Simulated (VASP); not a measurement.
# Si12HO24 (a cell with a defect) in VASP: single point with HSE06

Aim: the single point of Si12HO24 (a cell with a defect) with HSE06.

Program: VASP 6.6.1. These are calculated values, not measurements. Logs are shortened: lines on timing, memory, paths and dates and some standing lists are left out, and cuts for length are marked.

## Step 1: The cell of the first run

The cell holds a defect, 37 atoms: a = 7.454 Å, b = 7.454 Å, c = 10.042 Å, α = 70.32°, β = 70.32°, γ = 71.37°.

## Step 2: Single point, HSE06

POSCAR

```
Si12HO24
1.0
   -2.5104095100      4.3481568300      5.5092742100
    5.0208190300      0.0000000000      5.5092742100
    5.0208190300      8.6963136500      0.0000000000
Si O H
12 24 1
Direct
    0.4014427300      0.9112630400      0.0442567100
    0.8914164200      0.4447704300      0.2806497100
   -0.0102437600      0.0107192600      0.2622768500
    0.4952054600      0.4926470700      0.0176531600
    0.0744212100      0.5879503100      0.4540599500
    0.5941353500      0.0602014700      0.2070558800
    0.4288624600      0.9221114700      0.5516035700
    0.9043566500      0.4290085400      0.7884578300
    0.0122912400      0.0028069300      0.7588019500
    0.4925183900      0.5122649800      0.5021504100
    0.0969024800      0.5788701100      0.9480315700
    0.6013802400      0.0874299400      0.7278498300
    0.0437625200      0.4924171200      0.3413070500
    0.5579521100      0.9545062500      0.1042991400
    0.0259884400      0.8254003700      0.3998414400
    0.5480494700      0.2967078600      0.1438914300
    0.1851280700      0.0190797200      0.1279621500
    0.6684053400      0.5501317900      0.3509229600
    0.3012538000      0.5146249200      0.4566005400
    0.8256396600      0.9846113600      0.2020320600
    0.4235370400      0.6734848300      0.0940804200
    0.9213419100      0.2085709500      0.3184206200
    0.4614123500      0.0117627700      0.3732951600
    0.9362674800      0.5312208900      0.1041881100
    0.0635736400      0.4889283100      0.8341148500
    0.5782538200      0.9601788800      0.6153984600
    0.0721879200      0.8132731800      0.8902506200
    0.5583230700      0.3005814700      0.6012714500
    0.2006971600      0.0247977100      0.6186823600
    0.6856917200      0.5174926800      0.8793351900
    0.3174141100      0.4763131000      0.9663984300
    0.8417196800      0.9724556200      0.7090470600
    0.4452986500      0.6865287600      0.5813240000
    0.9534734200      0.1923293300      0.8253897500
    0.4318639600     -0.0212256600      0.8701023700
    0.9270170000      0.5221208700      0.6136329700
    0.6056684300      0.2016323800      0.8267949100
```

INCAR.step1

```
  PREC = Accurate
  ENCUT = 520
  EDIFF = 1E-5
  ISMEAR = -1
  SIGMA = 0.01
  LREAL = Auto
  LASPH = True
  NELM = 120
  ALGO = Normal
  ISIF = 2
  LWAVE = True
  LCHARG = False
  NBANDS = 120
  GGA = PE
  NELECT = 194.0
  GGA_COMPAT = False
```

INCAR.step2

```
  PREC = Accurate
  ENCUT = 520
  EDIFF = 1E-6
  ISMEAR = -1
  SIGMA = 0.01
  LREAL = Auto
  LASPH = True
  NELM = 120
  ALGO = Normal
  ISIF = 2
  LWAVE = False
  LCHARG = False
  GGA = PE
  LHFCALC = True
  HFSCREEN = 0.2079
  PRECFOCK = Fast
  NBANDS = 120
  ISTART = 1
  NELECT = 194.0
  GGA_COMPAT = False
```

KPOINTS

```
Automatic mesh
0
Gamma
  1 1 1
  0.25 0.25 0.25
```

Potentials or basis: VASP PAW PBE potentials, release 64 (Si, O, H).

Command:

```console
$ cat potpaw_PBE.64/Si/POTCAR potpaw_PBE.64/O/POTCAR potpaw_PBE.64/H/POTCAR > POTCAR
$ cp INCAR.step1 INCAR
$ mpirun -np 1 vasp_std > vasp.out
$ cp INCAR.step2 INCAR
$ mpirun -np 1 vasp_std > vasp.out
```

OUTCAR:

```text
PREC = Accurate
   ENCUT = 520
   EDIFF = 1E-6
   ISMEAR = -1
   LREAL = Auto
   LASPH = True
   NELM = 120
   ISIF = 2
   GGA = PE
   LHFCALC = True
   HFSCREEN = 0.2079
   PRECFOCK = Fast
   ISTART = 1
   NELECT = 194.0

 ion  position               nearest neighbor table
   1  0.401  0.911  0.044-  35 1.60  17 1.63  14 1.64  21 1.64  12 3.05   4 3.06   6 3.13   3 3.14

   2  0.891  0.445  0.281-  18 1.62  24 1.62  22 1.63  13 1.63  10 3.06  11 3.13   5 3.13   3 3.14

   3  0.990  0.011  0.262-  15 1.62  17 1.62  20 1.62  22 1.62   6 3.07   5 3.08   2 3.14   1 3.14

   4  0.495  0.493  0.018-  16 1.62  31 1.63  30 1.63  21 1.63   1 3.06  11 3.10   6 3.14   8 3.15

   5  0.074  0.588  0.454-  19 1.61  15 1.62  36 1.63  13 1.63   3 3.08   8 3.11   2 3.13
   6  0.594  0.060  0.207-  23 1.61  14 1.62  16 1.62  20 1.62   3 3.07   1 3.13   4 3.14
   7  0.429  0.922  0.552-  26 1.59  29 1.64  23 1.65  33 1.65   9 3.10  10 3.12
   8  0.904  0.429  0.788-  34 1.62  30 1.63  36 1.63  25 1.63  11 3.11   9 3.11   5 3.11   4 3.15

   9  0.012  0.003  0.759-  32 1.61  29 1.62  27 1.64  34 1.64  12 3.03  11 3.08   7 3.10   8 3.11

  10  0.493  0.512  0.502-  28 1.58  33 1.63  19 1.63  18 1.65   2 3.06   7 3.12
  11  0.097  0.579  0.948-  27 1.61  31 1.62  25 1.62  24 1.63   9 3.08   4 3.10   8 3.11   2 3.13

  12  0.601  0.087  0.728-  37 1.52  28 1.68  32 1.70  35 1.72  26 1.78   9 3.03   1 3.05
  13  0.044  0.492  0.341-   2 1.63   5 1.63
  14  0.558  0.955  0.104-   6 1.62   1 1.64
  15  0.026  0.825  0.400-   3 1.62   5 1.62
  16  0.548  0.297  0.144-   4 1.62   6 1.62
  17  0.185  0.019  0.128-   3 1.62   1 1.63
  18  0.668  0.550  0.351-   2 1.62  10 1.65
[... 16 lines left out ...]
  35  0.432  0.979  0.870-   1 1.60  12 1.72
  36  0.927  0.522  0.614-   5 1.63   8 1.63
  37  0.606  0.202  0.827-  12 1.52

  LATTYP: Found a base centered monoclinic cell.
 ALAT       =    12.1085520629
 B/A-ratio  =     0.7181959996
 C/A-ratio  =     0.8293013073
 COS(beta)  =    -0.4146506542

  Lattice vectors:

 A1 = (   2.5104095100,  -4.3481568300,  -5.5092742100)
 A2 = (  -5.0208190300,   0.0000000000,  -5.5092742100)
 A3 = (   5.0208190300,   8.6963136500,   0.0000000000)

Analysis of symmetry for initial positions (statically):
=====================================================================
 Subroutine PRICEL returns:
 Original cell was already a primitive cell.

 Routine SETGRP: Setting up the symmetry group for a
 base centered monoclinic supercell.

 Subroutine GETGRP returns: Found  1 space group operations
 (whereof  1 operations were pure point group operations)
 out of a pool of  4 trial point group operations.

The static configuration has the point symmetry C_1 .

Analysis of symmetry for dynamics (positions and initial velocities):
=====================================================================
 Subroutine PRICEL returns:
 Original cell was already a primitive cell.

 Routine SETGRP: Setting up the symmetry group for a
 base centered monoclinic supercell.

 Subroutine GETGRP returns: Found  1 space group operations
 (whereof  1 operations were pure point group operations)
 out of a pool of  4 trial point group operations.

The dynamic configuration has the point symmetry C_1 .

 Subroutine INISYM returns: Found  1 space group operations
 (whereof  1 operations are pure point group operations),
 and found     1 'primitive' translations

----------------------------------------------------------------------------------------

                                     Primitive cell

  volume of cell :     481.0987

  direct lattice vectors                    reciprocal lattice vectors
    -2.510409510  4.348156830  5.509274210    -0.099585346  0.057495626  0.090756056
     5.020819030  0.000000000  5.509274210     0.099585346 -0.057495626  0.090756056
     5.020819030  8.696313650  0.000000000     0.049792673  0.086243439 -0.045378028

  length of vectors
     7.453906764  7.453906764 10.041638055     0.146491126  0.146491126  0.109436770

  position of ions in fractional coordinates (direct lattice)
     0.401442730  0.911263040  0.044256710
     0.891416420  0.444770430  0.280649710
     0.989756240  0.010719260  0.262276850
     0.495205460  0.492647070  0.017653160
     0.074421210  0.587950310  0.454059950
     0.594135350  0.060201470  0.207055880
[... 29 lines left out ...]
     0.927017000  0.522120870  0.613632970
     0.605668430  0.201632380  0.826794910

  ion indices of the primitive-cell ions
   primitive index   ion index
                 1           1
                 2           2
                 3           3
                 4           4
                 5           5
                 6           6
[... 29 lines left out ...]
                36          36
                37          37

----------------------------------------------------------------------------------------

 KPOINTS: Automatic mesh

Automatic generation of k-mesh.
 Grid dimensions read from file:
 generate k-points for:    1    1    1

 Generating k-lattice:

  Cartesian coordinates                     Fractional coordinates (reciprocal lattice)
    -0.099585346  0.057495626  0.090756056     1.000000000  0.000000000  0.000000000
     0.099585346 -0.057495626  0.090756056    -0.000000000  1.000000000  0.000000000
     0.049792673  0.086243439 -0.045378028     0.000000000  0.000000000  1.000000000

  Length of vectors
     0.146491126  0.146491126  0.109436770

  Shift w.r.t. Gamma in fractional coordinates (k-lattice)
     0.250000000  0.250000000  0.250000000

 Subroutine IBZKPT returns following result:
 ===========================================

 Found      1 irreducible k-points:

 Following reciprocal coordinates:
            Coordinates               Weight
  0.250000  0.250000  0.250000      2.000000
   k-points           NKPTS =      1   k-points in BZ     NKDIM =      2   number of bands    NBANDS=    120
   number of dos      NEDOS =    301   number of ions     NIONS =     37
   total plane-waves  NPLWV = 250880
   dimension x,y,z NGX =    56 NGY =   56 NGZ =   80
   dimension x,y,z NGXF=   112 NGYF=  112 NGZF=  160
   ions per type =              12  24   1
   NGX,Y,Z   is equivalent  to a cutoff of  12.49, 12.49, 13.24 a.u.
   NGXF,Y,Z  is equivalent  to a cutoff of  24.98, 24.98, 26.49 a.u.
 SYSTEM =  unknown system
   PREC   = accura    normal or accurate (medium, high low for compatibility)
   ISTART =      1    job   : 0-new  1-cont  2-samecut
   ICHARG =      0    charge: 1-file 2-atom 10-const
   ISPIN  =      1    spin polarized calculation?
   LNONCOLLINEAR =      F non collinear calculations
   LSORBIT =      F    spin-orbit coupling
   LASPH  =      T    aspherical Exc in radial PAW
   ENCUT  =  520.0 eV  38.22 Ry    6.18 a.u.  13.86 13.86 18.67*2*pi/ulx,y,z
   NELM   =    120;   NELMIN=  2; NELMDL=  0     # of ELM steps
   EDIFF  = 0.1E-05   stopping-criterion for ELM
   LREAL  =      T    real-space projection
   EDIFFG = 0.1E-04   stopping-criterion for IOM
   NSW    =      0    number of steps for IOM
   IBRION =     -1    ionic relax: 0-MD 1-quasi-New 2-CG
   NFREE  =      0    steps in history (QN), initial steepest desc. (CG)
   ISIF   =      2    stress and relaxation
   ISYM   =      3    0-nonsym 1-usesym 2-fastsym
   POTIM  = 0.5000    time-step for ionic-motion
   TEBEG  =    0.0;   TEEND  =   0.0 temperature during run
   PSTRESS=    0.0 pullay stress
   NELECT =     194.0000    total number of electrons
   NUPDOWN=      -1.0000    fix difference up-down
   EMIN   =  10.00;   EMAX   =-10.00  energy-range for DOS
   EFERMI =   0.00;   METHOD = LEGACY
   ISMEAR =    -1;   SIGMA  =   0.01  broadening in eV -4-tet -1-fermi 0-gaus
   EFERMI_NEDOS =   21; number of points for ismear=-14 and -15
   IALGO  =     38    algorithm
   IMIX   =      1    mixing-type and parameters
     AMIX     =   0.40;   BMIX     =  1.00
     AMIX_MAG =   1.60;   BMIX_MAG =  1.00
  volume/ion in A,a.u.               =      13.00        87.75
  Fermi-wavevector in a.u.,A,eV,Ry     =   1.209476  2.285579 19.903050  1.462833
  Thomas-Fermi vector in A             =   2.345053
   LORBIT       =      0    0 simple, 1 ext, 2 COOP (PROOUT), +10 PAW based schemes
   GGA     = PE    functional components
   LHFCALC =     T    Hartree Fock is set to
   PRECFOCK=fast      Normal, Fast or Accurate (Low or Medium for compatibility)
   ENCUT4O =  -1.0   cutoff for four orbital integrals eV
   NKREDX  =     1    reduce k-point grid by
   NKREDY  =     1    reduce k-point grid by
   NKREDZ  =     1    reduce k-point grid by
   AEXX    =    0.2500 exact exchange contribution
   HFSCREEN=    0.2079 screening length (either q_TF or 0.3 A-1)
   HFSCREENC=   0.2079 screening length for correlation (either q_TF or 0.3 A-1)
   ENCUTFOCK=  -1.0 apply spherical cutoff to Coloumb kernel
   IVDW    =     0    specifies the selected vdW correction
   LEPSILON=     F    determine dielectric tensor
   LRPA    =     F    only Hartree local field effects (RPA)
 non-spin polarized calculation
  energy-cutoff  :      520.00
  volume of cell :      481.10
 maximum number of plane-waves:     12934
 NGX is ok and might be reduce to    56
  NGX = 30; NGY = 30; NGZ = 40

 number of electron     194.0000014 magnetization

 Free energy of the ion-electron system (eV)
  ---------------------------------------------------
  ext. energy  EPLUGINS =         0.00000000
  ---------------------------------------------------
  free energy    TOTEN  =      -347.68871896 eV

  energy without entropy =     -347.68871896  energy(sigma->0) =     -347.68871896

 E-fermi :   1.8267     XC(G=0):  -7.4403

 val. band max:        1.4850082108   @ k =   0.2500   0.2500   0.2500
 cond. band min:       7.4463803086   @ k =   0.2500   0.2500   0.2500
 fundamental gap:      5.9613720978
 Fermi energy:         1.8267018427

 k-point     1 :       0.2500    0.2500    0.2500
  band No.  band energies     occupation
      1     -21.5283      2.00000
      2     -21.1585      2.00000
      3     -21.0346      2.00000
      4     -20.9331      2.00000
      5     -20.7317      2.00000
      6     -20.5719      2.00000
[... 101 lines left out ...]
    108      10.4310      0.00000
    109      10.5036      0.00000
 [bands above 109 left out]

------------------------ aborting loop because EDIFF is reached ----------------------------------------

  FORCE on cell =-STRESS in cart. coord.  units (eV):
  Direction    XX          YY          ZZ          XY          YZ          ZX
  --------------------------------------------------------------------------------------
  -------------------------------------------------------------------------------------
  Total       -7.7514249     -3.1532144     -3.9544549     -4.7560046     -2.2072281     -1.8570203
  in kB      -25.8141590    -10.5009824    -13.1693111    -15.8386696     -7.3506146     -6.1843360
  external PRESSURE =     -16.4948175 kB  Pullay stress =       0.0000000 kB

 VOLUME and BASIS-vectors are now :
 -----------------------------------------------------------------------------
  energy-cutoff  :      520.00
  volume of cell :      481.10
      direct lattice vectors                 reciprocal lattice vectors
    -2.510409510  4.348156830  5.509274210    -0.099585346  0.057495626  0.090756056
     5.020819030  0.000000000  5.509274210     0.099585346 -0.057495626  0.090756056
     5.020819030  8.696313650  0.000000000     0.049792673  0.086243439 -0.045378028

 POSITION                                       TOTAL-FORCE (eV/Angst)
 -----------------------------------------------------------------------------------
      3.78971      2.13041      7.23206         0.001394      0.009554     -0.037776
      1.40438      6.31664      7.36142        -0.004632     -0.029911      0.008985
     -1.11403      6.58446      5.51189         0.000317      0.028014     -0.005410
      1.31896      2.30675      5.44235         0.014480      0.044222     -0.022256
      5.04492      4.27224      3.64919        -0.012858      0.013316      0.023775
     -0.14967      4.38402      3.60492        -0.023836      0.006295      0.032757
[... 29 lines left out ...]
      3.37522      9.36716      7.98370        -0.163667      0.239295      0.184405
      3.64307      9.82361      4.44764        -0.134889     -0.095786     -0.081898
 -----------------------------------------------------------------------------------
    total drift:                               -0.037128      0.002661      0.000768

  FREE ENERGIE OF THE ION-ELECTRON SYSTEM (eV)
  ---------------------------------------------------
  free  energy   TOTEN  =      -347.6887189553 eV

  energy  without entropy=     -347.6887189553  energy(sigma->0) =     -347.68871896
```

Wall time 17 min (1 thread of AMD EPYC 7R43 (Zen 3), shared host); peak memory 0.7 GiB.

What came out:

```
Free energy   : -347.6887 eV
Largest force : 0.457 eV/Å
```

Forces in eV/Å, atoms in the order of the input:
```
Si   0.001  0.010 -0.038
Si  -0.005 -0.030  0.009
Si   0.000  0.028 -0.005
Si   0.014  0.044 -0.022
Si  -0.013  0.013  0.024
Si  -0.024  0.006  0.033
Si   0.023 -0.039 -0.012
Si   0.006 -0.007  0.031
Si  -0.013  0.048  0.016
Si  -0.064  0.004 -0.071
Si  -0.023 -0.003  0.004
Si  -0.180 -0.139 -0.044
O    0.305 -0.057 -0.144
O    0.322 -0.068 -0.106
O   -0.288 -0.271 -0.071
O   -0.214 -0.216 -0.095
O   -0.122  0.217 -0.184
O   -0.148  0.340 -0.159
O    0.272  0.073  0.062
O    0.377  0.121  0.069
O   -0.159 -0.331  0.192
O   -0.134 -0.265  0.155
O   -0.190  0.179  0.123
O   -0.169  0.247  0.146
O    0.313  0.009 -0.177
O    0.237 -0.209 -0.191
O   -0.216 -0.270 -0.173
O    0.108 -0.082  0.033
O   -0.117  0.311 -0.163
O   -0.138  0.220 -0.181
O    0.336  0.058  0.148
O    0.367  0.192  0.193
O   -0.116 -0.304  0.162
O   -0.087 -0.334  0.110
O    0.036  0.362  0.226
O   -0.164  0.239  0.184
H   -0.135 -0.096 -0.082
```

Levels at points of the mesh, in eV from the Fermi level:
```csv
k point,band 95,band 96,band 97,band 98,band 99,band 100
"(0.25, 0.25, 0.25)",-2.02,-1.75,-0.34,5.62,7.38,7.65
```

Caveat: the k points lie up to 0.92 Å⁻¹ apart; the cell carries a net charge on a neutralising background, which shifts energy and pressure; the cell is charged against a uniform background, so pressure and absolute levels hang on convention; the PAW data sets were made with another functional, which shifts forces and pressure a little.
